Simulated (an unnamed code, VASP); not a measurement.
# Cross-check of CdTe between VASP and the unnamed code

Aim: how closely do two programs agree when they are given the same cell, functional and k mesh? The cell is taken from a series of runs on this material, whose earlier steps may have relaxed, scaled, displaced or heated it; both programs get it as it stands.

Method: plane waves, with VASP 6.6.1 beside it; RPBE, in the unnamed code.

**1. The starting structure**

Symmetry: F-43m, No. 216, cubic system. Conventional cell: a = 6.480 Å, b = 6.480 Å, c = 6.480 Å, α = 90.00°, β = 90.00°, γ = 90.00°. Cd has 4 Te at 2.81 Å nearest. Nearest to Te lie 4 Cd at 2.81 Å. Farther neighbours and most contacts between anions are not listed.

**2. VASP: relaxation of cell and atoms, RPBE**

The relaxed volume is the usual yardstick between codes: in a stiff, nearly cubic crystal its relative difference is about their pressure difference at one cell divided by the bulk modulus.

Lines of VASP's logs that name or quote its potential files are left out.

Contents of INCAR:

```
SYSTEM = CdTe
PREC = Accurate ; ENCUT = 600
EDIFF = 1E-6 ; ISMEAR = 0
SIGMA = 0.02 ; LREAL = .False.
LASPH = .True. ; NELM = 80
ALGO = Normal ; ISIF = 3
LWAVE = .False. ; LCHARG = .False.
GGA = RP ; IBRION = 2
NSW = 100 ; EDIFFG = -0.005
```

Contents of POSCAR:

```
CdTe
1.0
    0.0000000000      3.2400000000      3.2400000000
    3.2400000000      0.0000000000      3.2400000000
    3.2400000000      3.2400000000      0.0000000000
Cd Te
1 1
Direct
    0.0000000000      0.0000000000      0.0000000000
    0.2500000000      0.2500000000      0.2500000000
```

Contents of KPOINTS:

```
regular mesh
0
Gamma
  8 8 8
  0 0 0
```

Potentials, in the order of the species: Cd and Te (PBE family, release 64).

Started as:

```
> mpirun -np 1 vasp_std > vasp.out
```

Numbers of over 12 decimals in the logs are rounded to 6 here.

Log:

```text
[banner, memory and clock lines left out]
POSCAR found type information on POSCAR CdTe
 POSCAR found :  2 types and       2 ions
|                                                                             |
|                                                                             |
|     You enforced a specific xc type in the INCAR file but a different       |
|     [... a line on the potential file left out ...]
|     I HOPE YOU KNOW WHAT YOU ARE DOING!                                     |
|                                                                             |

 LDA part: xc-table for (Slater+PW92), standard interpolation
 POSCAR, INCAR and KPOINTS ok, starting setup
 FFT: planning ... GRIDC
 FFT: planning ... GRID_SOFT
 FFT: planning ... GRID
 WAVECAR not read
 entering main loop
N       E                     dE             d eps       ncg     rms          rms(c)
DAV:   1     0.115095934725E+03    0.11510E+03   -0.92595E+03   754   0.136E+03
DAV:   2     0.335327040446E+00   -0.11476E+03   -0.11000E+03   849   0.293E+02
DAV:   3    -0.425560562508E+01   -0.45909E+01   -0.45812E+01   909   0.617E+01
DAV:   4    -0.430155890986E+01   -0.45953E-01   -0.45947E-01  1032   0.545E+00
DAV:   5    -0.430179155418E+01   -0.23264E-03   -0.23264E-03   909   0.335E-01    0.579E+00
DAV:   6    -0.410203700384E+01    0.19975E+00   -0.41940E-01   844   0.842E+00    0.464E+00
DAV:   7    -0.409054278598E+01    0.11494E-01   -0.13447E-01   869   0.272E+00    0.172E+00
DAV:   8    -0.409341743653E+01   -0.28747E-02   -0.12505E-02   774   0.154E+00    0.525E-01
DAV:   9    -0.409445933165E+01   -0.10419E-02   -0.16086E-03   834   0.433E-01    0.118E-01
DAV:  10    -0.409465118994E+01   -0.19186E-03   -0.21205E-04   842   0.145E-01    0.585E-02
DAV:  11    -0.409479265284E+01   -0.14146E-03   -0.31959E-04   769   0.119E-01    0.363E-02
DAV:  12    -0.409479190378E+01    0.74906E-06   -0.47672E-06   907   0.218E-02
   1 F= -.40947919E+01 E0= -.40947919E+01  d E =-.409479E+01
       N       E                     dE             d eps       ncg     rms          rms(c)
DAV:   1    -0.678436379011E+01   -0.26896E+01   -0.59904E+01   814   0.105E+02    0.172E+01
DAV:   2    -0.457235008662E+01    0.22120E+01   -0.51409E+00   764   0.369E+01    0.548E+00
DAV:   3    -0.426455694982E+01    0.30779E+00   -0.55533E-01   829   0.926E+00    0.508E+00
DAV:   4    -0.419042363547E+01    0.74133E-01   -0.12072E-01   779   0.277E+00    0.146E+00
DAV:   5    -0.418815741054E+01    0.22662E-02   -0.63953E-03   842   0.714E-01    0.417E-01
DAV:   6    -0.418861964843E+01   -0.46224E-03   -0.18585E-03   784   0.404E-01    0.157E-01
DAV:   7    -0.418870253519E+01   -0.82887E-04   -0.21132E-04   894   0.178E-01    0.408E-02
DAV:   8    -0.418881182834E+01   -0.10929E-03   -0.19955E-04   779   0.975E-02    0.107E-02
DAV:   9    -0.418881694353E+01   -0.51152E-05   -0.17018E-05   894   0.503E-02    0.617E-03
DAV:  10    -0.418881992693E+01   -0.29834E-05   -0.53996E-06   774   0.186E-02    0.233E-03
DAV:  11    -0.418882039838E+01   -0.47145E-06   -0.42430E-07   637   0.472E-03
   2 F= -.41888204E+01 E0= -.41888204E+01  d E =-.940285E-01
       N       E                     dE             d eps       ncg     rms          rms(c)
DAV:   1    -0.426429058061E+01   -0.75471E-01   -0.15369E+00   839   0.156E+01    0.195E+00
DAV:   2    -0.419944150116E+01    0.64849E-01   -0.17971E-01   814   0.636E+00    0.603E-01
DAV:   3    -0.419251080763E+01    0.69307E-02   -0.17404E-02   794   0.137E+00    0.504E-01
DAV:   4    -0.419168816209E+01    0.82265E-03   -0.16854E-03   794   0.325E-01    0.103E-01
DAV:   5    -0.419166869421E+01    0.19468E-04   -0.19827E-04   819   0.174E-01    0.688E-02
DAV:   6    -0.419168770078E+01   -0.19007E-04   -0.63633E-05   802   0.846E-02    0.204E-02
DAV:   7    -0.419168690594E+01    0.79484E-06   -0.37069E-06   896   0.217E-02
   3 F= -.41916869E+01 E0= -.41916869E+01  d E =-.968950E-01
[... lines that VASP prints between these steps are left out, but for these:]
 reached required accuracy - stopping structural energy minimisation
```

Hardware: 1 MPI rank of an x86-64 processor (model not recorded), shared host.

Parts of OUTCAR (step 2):

```text
 ion  position               nearest neighbor table
   1  0.000  0.000  0.000-   2 2.81   2 2.81   2 2.81   2 2.81
   2  0.250  0.250  0.250-   1 2.81   1 2.81   1 2.81   1 2.81

----------------------------------------------------------------------------------------

  volume of cell :      68.0244

  direct lattice vectors                    reciprocal lattice vectors
     0.000000000  3.240000000  3.240000000    -0.154320988  0.154320988  0.154320988
     3.240000000  0.000000000  3.240000000     0.154320988 -0.154320988  0.154320988
     3.240000000  3.240000000  0.000000000     0.154320988  0.154320988 -0.154320988

 Following reciprocal coordinates:
            Coordinates               Weight
  0.000000  0.000000  0.000000      1.000000
  0.125000  0.000000  0.000000      8.000000
  0.250000  0.000000  0.000000      8.000000
  0.375000  0.000000  0.000000      8.000000
  0.500000  0.000000  0.000000      4.000000
  0.125000  0.125000  0.000000      6.000000
  0.250000  0.125000  0.000000     24.000000
  0.375000  0.125000  0.000000     24.000000
  0.500000  0.125000  0.000000     24.000000
 -0.375000  0.125000  0.000000     24.000000
 -0.250000  0.125000  0.000000     24.000000
 -0.125000  0.125000  0.000000     12.000000
  0.250000  0.250000  0.000000      6.000000
  0.375000  0.250000  0.000000     24.000000
  0.500000  0.250000  0.000000     24.000000
 -0.375000  0.250000  0.000000     24.000000
 -0.250000  0.250000  0.000000     12.000000
  0.375000  0.375000  0.000000      6.000000
  0.500000  0.375000  0.000000     24.000000
 -0.375000  0.375000  0.000000     12.000000
  0.500000  0.500000  0.000000      3.000000
  0.375000  0.250000  0.125000     24.000000
  0.500000  0.250000  0.125000     48.000000
 -0.375000  0.250000  0.125000     24.000000
 [... further k-points ...]
   k-points           NKPTS =     29   k-points in BZ     NKDIM =     29   number of bands    NBANDS=     13
   number of dos      NEDOS =    301   number of ions     NIONS =      2
[...]
2      -6.3929      2.00000
      3      -6.3917      2.00000
      4      -6.2563      2.00000
      5      -6.2550      2.00000
      6      -6.0019      2.00000
      7      -2.0278      2.00000
      8       0.3630      2.00000
      9       0.9073      2.00000
     10       3.9494      0.00000
     11       6.6675      0.00000
     12       7.0578      0.00000
     13       8.1753      0.00000

 k-point    11 :      -0.2500    0.1250    0.0000
  band No.  band energies     occupation
      1      -8.8133      2.00000
      2      -6.4084      2.00000
      3      -6.4001      2.00000
      4      -6.2623      2.00000
      5      -6.2593      2.00000
      6      -6.1759      2.00000
      7      -1.2844      2.00000
      8       0.5211      2.00000
      9       1.1590      2.00000
     10       3.9519      0.00000
     11       6.6436      0.00000
     12       6.8599      0.00000
     13       7.2049      0.00000

 k-point    12 :      -0.1250    0.1250    0.0000
  band No.  band energies     occupation
      1      -8.9167      2.00000
      2      -6.4269      2.00000
      3      -6.4175      2.00000
      4      -6.3378      2.00000
      5      -6.2621      2.00000
      6      -6.2530      2.00000
      7      -0.3023      2.00000
      8       0.9362      2.00000
      9       1.3884      2.00000
     10       3.6009      0.00000
     11       6.1451      0.00000
     12       6.5476      0.00000
     13       6.9870      0.00000

 k-point    13 :       0.2500    0.2500    0.0000
  band No.  band energies     occupation
      1      -8.8280      2.00000
      2      -6.3887      2.00000
      3      -6.3887      2.00000
      4      -6.3099      2.00000
      5      -6.2466      2.00000
      6      -6.2184      2.00000
      7      -0.8786      2.00000
      8       0.6776      2.00000
      9       0.6776      2.00000
     10       4.3064      0.00000
     11       5.1332      0.00000
     12       7.8775      0.00000
     13       7.8775      0.00000

 [... further k-points ...]

------------------------ aborting loop because EDIFF is reached ----------------------------------------

  FORCE on cell =-STRESS in cart. coord.  units (eV):
  Direction    XX          YY          ZZ          XY          YZ          ZX
  --------------------------------------------------------------------------------------
  augment     5.96417     5.96417     5.96417    -0.00001    -0.00001    -0.00001
  -------------------------------------------------------------------------------------
  Total        0.0058272      0.0058272      0.0058272      0.0000000     -0.0000000      0.0000000
  in kB        0.1229611      0.1229611      0.1229611      0.0000000     -0.0000000      0.0000000
  external PRESSURE =       0.1229611 kB  Pullay stress =       0.0000000 kB

 VOLUME and BASIS-vectors are now :
 -----------------------------------------------------------------------------
  energy-cutoff  :      600.00
  volume of cell :       75.93
      direct lattice vectors                 reciprocal lattice vectors
     0.000000000  3.360917503  3.360917503    -0.148768900  0.148768900  0.148768900
     3.360917503  0.000000000  3.360917503     0.148768900 -0.148768900  0.148768900
     3.360917503  3.360917503  0.000000000     0.148768900  0.148768900 -0.148768900

 POSITION                                       TOTAL-FORCE (eV/Angst)
 -----------------------------------------------------------------------------------
      0.00000      0.00000      0.00000         0.000000     -0.000000     -0.000000
      1.68046      1.68046      1.68046        -0.000000      0.000000      0.000000
 -----------------------------------------------------------------------------------
    total drift:                               -0.000000     -0.000000     -0.000000

  FREE ENERGIE OF THE ION-ELECTRON SYSTEM (eV)
  ---------------------------------------------------
  free  energy   TOTEN  =        -4.1916869059 eV

  energy  without entropy=       -4.1916869059  energy(sigma->0) =       -4.19168691

 reached required accuracy - stopping structural energy minimisation

[... 11 further parts left out ...]
```

**3. The unnamed code: relaxation of cell and atoms, RPBE**

The unnamed code runs on its default PAW (the set named soft_2) files.

The same cell, functional, mesh and smearing now go to the unnamed code, which takes its cutoff from its data sets.

Contents of input.yaml:

```yaml
crystal:
  lattice:
    - [0.0, 3.24, 3.24]
    - [3.24, 0.0, 3.24]
    - [3.24, 3.24, 0.0]
  atoms:
    - { symbol: Cd, position: [0.0, 0.0, 0.0] }
    - { symbol: Te, position: [0.25, 0.25, 0.25] }
kpoints:
  mp_grid: { grid: [8, 8, 8] }
hamiltonian:
  xc: rpbe
scf:
  occupations: { method: gaussian, width: 0.02 }
output:
  forces: true
  stress: true
  eigenvalues: true
relax:
  adjacent_minimum: "off"
  f_tol: 0.005
  max_steps: 80
  cell: { stress_tol: 0.05 }
```

Started as:

```
> dft run input.yaml --threads 4 --pin off --max-ram 7168MiB --backend cpu --events-out ev --progress --plain --runs-dir out
```

Log:

```text
Engine: dft, aarch64-unknown-linux-gnu
Pseudopotentials: kind: paw
Pseudopotential: Cd, paw, valence charge 20, recommended cutoff 420 eV (normal), Cd.paw
Pseudopotential: Te, paw, valence charge 16, recommended cutoff 420 eV (normal), Te.paw
Functional definition: RPBE
  parameter kappa = 0.804
  parameter beta = 0.066725
  exchange = rpbe_x(kappa = kappa, mu = beta*pi^2/3)
  correlation = pbe_c(beta = beta)
Crystal: 2 atoms, lattice volume = 68.024 Å³
Basis set: ecut = 420 eV, 1363 PW (Γ), exchange–correlation on 64×64×64 points (8 copies of the dense FFT grid, shifted against one another)
Bands: 22, of which v1, the nominal top of the filled ones, is band 18 counted from 1 (17 counted from 0)
Symmetry: 24 space group operations
Space group: F-43m (ITA 216), of the structure as read, at distance tolerance 4.1e-5 Å
k-points: 29 of 512 (time reversal used)
Non-local potential: Cd, projectors of the file, l = 0: 3, l = 1: 2, l = 2: 2, l = 3: 1
Non-local potential: Te, projectors of the file, l = 0: 2, l = 1: 2, l = 2: 2, l = 3: 2
PAW form: soft (Blöchl's): semilocal exchange-correlation on the pseudo side does not see the compensation charge
PAW frozen core: Cd, regenerated for the run's functional, and the local potential with it (the file was generated under x = pbe(κ = 0.804, μ = 0.219515), c = pbe(β = 0.066725))
PAW frozen core: Te, regenerated for the run's functional, and the local potential with it (the file was generated under x = pbe(κ = 0.804, μ = 0.219515), c = pbe(β = 0.066725))
PAW one-centre angular grid: Cd, 590 points (default); XC on 64 Gauss nodes
PAW one-centre angular grid: Te, 590 points (default); XC on 64 Gauss nodes
Initial density: superposition of atomic densities (neutral atoms: chi_scale 0, normalization atom), corrected by the library's trained network
Initial wavefunctions: pseudopotential atomic-orbital guess
Functional: x = rpbe, c = pbe(β = 0.066725)
SCF iter   1: F=—  HF=-15252.464764 eV  |F-HF|=—  |Δ(HF+E_count)|=         —  Δρ=2.56e-3  dr2=3.65e-3  ethr=1.77e-3  ⟨swp⟩=6.3  Hψ=3069  notcnv=0
preconditioner: auto → none  [insulator: Δε(μ)=0.909 eV  Ē_g=11.534 eV  σ=0.020 eV  W_gap=1.00  n_scr=14 (ndim 8)  ℏωp=19.1 eV  f_vac=0.191  D(μ)=0.00/eV (n_scr^D=0)  ε∞_Penn≈3.7]
SCF iter   2: F=—  HF=-15252.464097 eV  |F-HF|=—  |Δ(HF+E_count)|=   6.67e-4  Δρ=1.01e-3  dr2=4.77e-4  ethr=1.01e-5  ⟨swp⟩=2.2  Hψ=1489  notcnv=0
SCF iter   3: F=—  HF=-15252.464023 eV  |F-HF|=—  |Δ(HF+E_count)|=   7.37e-5  Δρ=3.70e-4  dr2=4.03e-5  ethr=1.33e-6  ⟨swp⟩=2.0  Hψ=936  notcnv=0
SCF iter   4: F=—  HF=-15252.464084 eV  |F-HF|=—  |Δ(HF+E_count)|=   6.10e-5  Δρ=7.33e-5  dr2=2.94e-6  ethr=1.12e-7  ⟨swp⟩=2.0  Hψ=988  notcnv=0
iter 5 did not close the SCF: its close was put off for the readings that it lacked (scf_convergence_deferred on its scf_iter line)
SCF iter   5: F=-15252.464088 eV  HF=-15252.464088 eV  |F-HF|=3.67e-7  |Δ(HF+E_count)|=   3.76e-6  Δρ=1.34e-5  dr2=8.01e-8  ethr=8.16e-9  ⟨swp⟩=2.0  Hψ=899  notcnv=0
SCF iter   6: F=-15252.464089 eV  HF=-15252.464088 eV  |F-HF|=4.27e-8  |Δ(HF+E_count)|=   4.00e-7  Δρ=3.65e-6  dr2=5.48e-9  ethr=2.22e-10  ⟨swp⟩=3.0  Hψ=2413  notcnv=0
SCF 1 converged in 6 iterations: F = -15252.464089 eV  dr2 = 5.48e-9
  greatest PAW one-centre occupation: 1.000 electrons in one spin orbital (limit 2), on the Cd atom at site 0 (counted from 0), in its partial waves of l = 0
relax step   1: F+E_penalty+E_count = -15252.46408851 eV  Δ(F+E_penalty+E_count) = +0.000e0 eV  max|allowed force component| = 8.905e-17 eV/Å  Δτ_max = 0.0000 Å  P = +4.262 GPa  Ω = 68.024 Å³  (6 SCF iters, dr2 threshold 1.00e-7 eV, accepted)
[...]
relax step   2: F+E_penalty+E_count = -15252.54772526 eV  Δ(F+E_penalty+E_count) = -8.364e-2 eV  max|allowed force component| = 3.787e-17 eV/Å  Δτ_max = 0.0000 Å  P = -0.945 GPa  Ω = 78.466 Å³  energy of the carried Pulay correction = -2.230e-3 eV  (6 SCF iters, dr2 threshold 2.00e-7 eV, accepted)
[...]
relax step   3: F+E_penalty+E_count = -15252.55579605 eV  Δ(F+E_penalty+E_count) = -8.071e-3 eV  max|allowed force component| = 4.481e-17 eV/Å  Δτ_max = 0.0000 Å  P = -0.189 GPa  Ω = 76.340 Å³  energy of the carried Pulay correction = -1.813e-3 eV  (5 SCF iters, dr2 threshold 2.00e-7 eV, accepted)
[...]
relax step   4: F+E_penalty+E_count = -15252.55618452 eV  Δ(F+E_penalty+E_count) = -3.885e-4 eV  max|allowed force component| = 4.192e-17 eV/Å  Δτ_max = 0.0000 Å  P = +0.012 GPa  Ω = 75.828 Å³  energy of the carried Pulay correction = -1.710e-3 eV  (4 SCF iters, dr2 threshold 8.89e-8 eV, accepted)
[...]
relax step   5: F+E_penalty+E_count = -15252.55759452 eV  Δ(F+E_penalty+E_count) = -1.410e-3 eV  max|allowed force component| = 4.250e-17 eV/Å  Δτ_max = 0.0000 Å  P = -0.001 GPa  Ω = 75.828 Å³  stress off target by 8.49e-4 GPa  SCF on the basis re-selected at this cell (its energy is not comparable with the rows above)  (7 SCF iters)
basis re-selected at this cell: Δ(F+E_penalty+E_count) = -1.410e-3 eV, ΔP = -0.013 GPa vs the last step (what re-selecting the basis moved, of the pressure what is left beyond the Pulay correction that the steps carried, after the strain that the cell walked since its last selection, with what the two solves' SCF thresholds leave and, on support functions, any second-order correction that the steps lacked; it is no m [...]
SCF converged after 7 iterations
Free energy (F): -15252.557595 eV
Harris-Foulkes:  -15252.557595 eV  (|F-HF|=1.07e-10)
Internal energy: -15252.557595 eV  (E = F + TS)
E sigma→0 (E₀):  -15252.557595 eV
Fermi energy:    6.445083 eV
--- Per-component energies (eV) ---
  E_band       = -828.089553
  E_kinetic    = 683.660703
  E_local      = -5652.616100  (includes V_loc(G=0)·N_el)
  E_nonlocal   = -278.695987
  E_hartree    = 2832.023838
  E_xc         = -300.613057
  E_vxc        = -324.227808  (∫ρ·V_xc dr)
  E_paw        = -8763.217404  (= ΣΔE_a)
  E_vpaw       = -920.257859  (= ΣTr[D̂ρ^β])
  E_aug_tail   = -0.000140  (compensation charges beyond the density's cutoff)
  E_ewald      = -3772.948284
  E_core_change = -0.151164  (= ΣΔE_core)
  E_smearing   = -0.000000  (= −TS)
  E_closure    = 0.000000  (closes the sum)
  Σ components = -15252.557595   (vs F -15252.557595, Δ=0.00e0)
--- Forces (eV/Å), atoms counted from 1 ---
  atom   1  Cd     0.00000000    -0.00000000    -0.00000000
  atom   2  Te     0.00000000     0.00000000     0.00000000
  max |Σ_I F_I| component: 6.30e-17 eV/Å
--- Stress (GPa, compression-positive) ---
       -0.000849      -0.000000      -0.000000
       -0.000000      -0.000849       0.000000
       -0.000000       0.000000      -0.000849
  P = ⅓ Tr σ = -0.0008 GPa (-0.008 kbar)
--- Band table (eV; the first three rows and the last of 29) ---
  k-point 0: bands = [... 14 lower, -1.6498, 6.1428, 6.1428, 6.1428, 6.7466, 10.8786, 10.8786, 10.8786]
  k-point 1: bands = [... 14 lower, -1.6503, 5.0361, 6.0357, 6.0357, 7.6069, 10.8471, 11.0592, 11.0592]
  k-point 2: bands = [... 14 lower, -1.6496, 3.7415, 5.8040, 5.8040, 8.0435, 11.3667, 11.3667, 11.4551]
  k-point 28: bands = [... 14 lower, -1.2110, 2.4906, 4.2591, 4.4047, 10.0590, 11.0084, 11.6837, 12.6473]
--- Relaxed structure (4 steps of the walk, 4 accepted, 1 SCFs on fresh bases) ---
  F+E_penalty+E_count = -15252.55759452 eV   max|allowed force component| = 4.250e-17 eV/Å   (the final SCF, on the basis selected at the relaxed cell)
  cell:  # Å, volume = 75.8276 Å³
    - [0, 3.359431, 3.359431]
    - [3.359431, 0, 3.359431]
    - [3.359431, 3.359431, 0]
  atoms:
    - { symbol: Cd, position: [0, 0, 0] }
    - { symbol: Te, position: [0.25, 0.25, 0.25] }
```

Elapsed: 6.9 s, on 4 threads of Arm Neoverse V1, shared host; peak memory 0.43 GiB.

**4. Comparison**

Known differences besides the potentials themselves: the data sets hold 36 valence electrons in the unnamed code (on its default PAW (the set named soft_2) files) and 18 in VASP; the cutoff is 420 eV in the unnamed code and 600 eV in VASP; the unnamed code makes its cores anew for this functional, VASP keeps those of its PBE data sets; the unnamed code adds a Pulay correction to the stress that steers its cell, VASP none. Total energies have different zeros and are not compared.

The two programs side by side:

```csv
quantity,unnamed code,VASP,difference
volume (Å³),75.83,75.93,-0.13 %
"edge a after relaxation, in the typed setting (Å)",4.751,4.753,-0.04 %
```

**5. What came out**

```json
{
  "difference in volume (relaxation of cell and atoms, RPBE)": "-0.13 %"
}
```

The difference in volume is -0.13 % (relaxation of cell and atoms, RPBE), within the 1.2 % picked in this series as the mark of a large difference, as far as the stopping tolerances let one tell. The data sets hold unlike numbers of valence electrons (36 in the unnamed code and 18 in VASP), so part of the differences may come from the potentials. Such differences can come from data sets, numerical settings and the points named under the comparisons, not from the functional's error against experiment.

[Lines on the potential files, build, host, timing and source positions are cut from VASP's logs without a mark.]

[Logs are printed without paths, hosts, clocks, repeated set-up lines and the standing remarks that a program may print on its own settings, such as how far it seeks lower states.]

[Hosts, paths, dates, database ids (printed as entryN), source tags and the programs' standing remarks are cut or masked in the printed files.]

[VASP runs that did not converge can be left out without a line of their own.]
